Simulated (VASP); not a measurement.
# LuH2: zone-centre modes, functional by functional, part 3 of 3

Aim: the vibrations of LuH2 at the zone centre, at several levels of theory. The starting structure is a measured crystal structure from the Crystallography Open Database.

VASP 6.6.1.

Results so far: LDA T2g 1247.7 cm⁻¹; LDA at the measured cell T2g 1161.9 cm⁻¹; PBEsol T2g 1222.2 cm⁻¹; PBE T2g 1195.8 cm⁻¹; PBEsol + D3(BJ) T2g 1261.3 cm⁻¹; r2SCAN T2g 1235.9 cm⁻¹.

### 8. Modes with r2SCAN + rVV10

Level of this step: r2SCAN with rVV10, 4f electrons in the core; plane waves and PAW (Lu_3, H) (VASP).

rVV10 adds a nonlocal correlation energy for dispersion. The cell comes from a relaxation at this level, not shown (30.77 Å³).

INCAR reads:

```
SYSTEM = LuH2
PREC = Accurate
ENCUT = 450
EDIFF = 1E-08
NELM = 100
ISMEAR = 1
SIGMA = 0.15
LREAL = .FALSE.
ALGO = Normal
METAGGA = R2SCAN
LUSE_VDW = .TRUE.
IVDW_NL = 2
BPARAM = 11.95
CPARAM = 0.0093
LASPH = .TRUE.
NBANDS = 11
LORBIT = 11
LWAVE = .FALSE.
LCHARG = .FALSE.
KPAR = 2
IBRION = 6
NFREE = 2
POTIM = 0.015
NSW = 1
ISIF = 2
```

POSCAR reads:

```
LuH2
1.0
    0.0000000000      2.4870838531      2.4870838531
    2.4870838531      0.0000000000      2.4870838531
    2.4870838531      2.4870838531      0.0000000000
Lu H
1 2
Direct
    0.0000000000      0.0000000000      0.0000000000
    0.7500000000      0.7500000000      0.7500000000
    0.2500000000      0.2500000000      0.2500000000
```

KPOINTS reads:

```
Automatic mesh
0
Gamma
12 12 12
0 0 0
```

The projector-augmented-wave data sets are Lu_3 and H (PBE family, release 64).

Command:

```console
$ mpirun -np 2 vasp_std
```

The program printed:

```text
[banner, memory and clock lines left out]
running    2 mpi-ranks, on    1 nodes
[...]
|                                                                             |
|               ----> ADVICE to this user running VASP <----                  |
|                                                                             |
|     You have switched on vdW-DFT.                                           |
|     This routine was written and supplied by Jiri Klimes. We recommend      |
|     that you carefully read and cite the following publications:            |
|       J. Klimes, D.R. Bowler, A. Michelides                                 |
|          J. Phys.: Cond Matt. 22 022201 (2010)                              |
|       J. Klimes, D.R. Bowler, A. Michelides                                 |
|          Phys. Rev. B. 83, 195131 (2011)                                    |
|     and references therein.                                                 |
|                                                                             |

[...]
Total rVV10 correction in eV:      0.2532059    13.5564639
Total rVV10 correction in eV:      0.2532059    13.5564639
DAV:  14    -0.470919890889E+02   -0.20953E-07   -0.11585E-09  1221   0.674E-04    0.334E-04
Total rVV10 correction in eV:      0.2532058    13.5564639
Total rVV10 correction in eV:      0.2532058    13.5564639
DAV:  15    -0.470919890169E+02    0.72052E-07   -0.60755E-10  1110   0.831E-04    0.791E-05
Total rVV10 correction in eV:      0.2532058    13.5564639
Total rVV10 correction in eV:      0.2532058    13.5564639
DAV:  16    -0.470919890075E+02    0.93261E-08   -0.43544E-10  1056   0.255E-04
Total rVV10 correction in eV:      0.2532059    13.5564639
Total rVV10 correction in eV:      0.2532059    13.5564639
Total rVV10 correction in eV:      0.2532058    13.5564639
Total rVV10 correction in eV:      0.2532058    13.5564639
   1 F= -.47091989E+02 E0= -.47092082E+02  d E =0.279093E-03
[... from here on, the cycles between the ionic steps are left out ...]
   2 F= -.47091131E+02 E0= -.47091224E+02  d E =0.279348E-03
   3 F= -.47091131E+02 E0= -.47091224E+02  d E =0.279348E-03
   4 F= -.47091465E+02 E0= -.47091560E+02  d E =0.286174E-03
   5 F= -.47091465E+02 E0= -.47091560E+02  d E =0.286173E-03
 Finite differences progress:
  Degree of freedom:   2/  2
  Displacement:        2/  2
  Total:               4/  4
```

Elapsed: 2.5 min, on 2 MPI ranks of Intel Xeon 6975P-C (Granite Rapids), shared host; peak memory 0.64 GiB.

From OUTCAR (step 8):

```text
  Total       -0.0000652      0.0006590      0.0006590      0.0000000     -0.0520773      0.0000000
  in kB       -0.0033973      0.0343157      0.0343157      0.0000000     -2.7118015      0.0000000
  external PRESSURE =       0.0217447 kB  Pullay stress =       0.0000000 kB

 POSITION                                       TOTAL-FORCE (eV/Angst)
 -----------------------------------------------------------------------------------
      0.00000      0.00000      0.00000        -0.053103      0.000000      0.000000
      3.71563      3.73063      3.73063         0.069419      0.000000      0.000000
      1.24354      1.24354      1.24354        -0.016316     -0.000000     -0.000000
 -----------------------------------------------------------------------------------
    total drift:                                0.002359     -0.000001     -0.000001

  FREE ENERGIE OF THE ION-ELECTRON SYSTEM (eV)
  ---------------------------------------------------
  free  energy   TOTEN  =       -47.0914650798 eV

  energy  without entropy=      -47.0917512529  energy(sigma->0) =      -47.09156047

[... 1 part as in an earlier step ...]

[... 2 further parts left out ...]
[key lines of the parts left out:]
E-fermi :   3.2701
```

With r2SCAN + rVV10 the modes are T2g 1246.8, T1u 987.1 cm⁻¹; the largest shift is -53.6 cm⁻¹, in T1u, from LDA.

### 9. The runs compared

```
                     run     T2g     T1u                method  core minutes
                     LDA  1247.7  1040.7   perturbation theory           0.9
LDA at the measured cell  1161.9   943.3   perturbation theory           1.9
                  PBEsol  1222.2  1014.5   perturbation theory           1.0
                     PBE  1195.8   969.6   perturbation theory          2.03
         PBEsol + D3(BJ)  1261.3  1057.2  finite displacements         0.733
                  r2SCAN  1235.9   975.5  finite displacements           3.4
          r2SCAN + rVV10  1246.8   987.1  finite displacements           5.1
```

Modes are in cm⁻¹, degenerate ones as one, matched between runs by symmetry and order. A number in brackets counts the listed modes of one symmetry from the lowest. The symmetry labels come from an automatic analysis and can be wrong where levels nearly coincide. Core minutes are wall time times ranks of the run shown, on a shared host.

### 10. Summary of results

| Item | Value |
| --- | --- |
| T2g, LDA | 1247.7 cm⁻¹ |
| T1u, LDA | 1040.7 cm⁻¹ |
| T2g, LDA at the measured cell | 1161.9 cm⁻¹ |
| T1u, LDA at the measured cell | 943.3 cm⁻¹ |
| T2g, PBEsol | 1222.2 cm⁻¹ |
| T1u, PBEsol | 1014.5 cm⁻¹ |
| T2g, PBE | 1195.8 cm⁻¹ |
| T1u, PBE | 969.6 cm⁻¹ |
| T2g, PBEsol + D3(BJ) | 1261.3 cm⁻¹ |
| T1u, PBEsol + D3(BJ) | 1057.2 cm⁻¹ |
| T2g, r2SCAN | 1235.9 cm⁻¹ |
| T1u, r2SCAN | 975.5 cm⁻¹ |
| T2g, r2SCAN + rVV10 | 1246.8 cm⁻¹ |
| T1u, r2SCAN + rVV10 | 987.1 cm⁻¹ |

In words: Among the runs matched mode by mode, on the cells relaxed at each level, the T2g mode of LuH2, the highest of the listed ones in the run with LDA, lies between 1196 cm⁻¹ (PBE) and 1261 cm⁻¹ (PBEsol + D3(BJ)). Among the runs matched mode by mode, on the cells relaxed at each level, the T1u mode of LuH2, the lowest of the listed ones in the run with LDA, lies between 970 cm⁻¹ (PBE) and 1057 cm⁻¹ (PBEsol + D3(BJ)). Taking the measured cell, +7.2 % in volume, instead of the one relaxed with LDA moves T1u by -97.4 cm⁻¹. Some levels use perturbation theory and the others finite displacements, so their times can't be compared. LASPH is on in some of these runs and off in others, which adds a little to the differences. The mesh isn't converged: on a 16×16×16 mesh, in a run told elsewhere, T2g with LDA is 1243.3 cm⁻¹ in place of 1247.7. These runs have no gap, or one under 0.08 eV; such runs hang more on mesh and smearing. The translations, which should lie at zero, come out at up to 2.3 cm⁻¹ with r2SCAN and 2.7 cm⁻¹ with r2SCAN + rVV10; the modes of such a run are uncertain by as much or more. A dispersion term summed over pairs of atoms is doubtful in a bulk metal. The frequencies are harmonic. Further runs on this material are not shown.

[Lines on the potential files, build, host, timing and source positions are cut from VASP's logs without a mark.]

[Logs are printed without paths, hosts, clocks, repeated set-up lines and the standing remarks that a program may print on its own settings, such as how far it seeks lower states.]

[Hosts, paths, dates, database ids (printed as entryN), source tags and the programs' standing remarks are cut or masked in the printed files.]
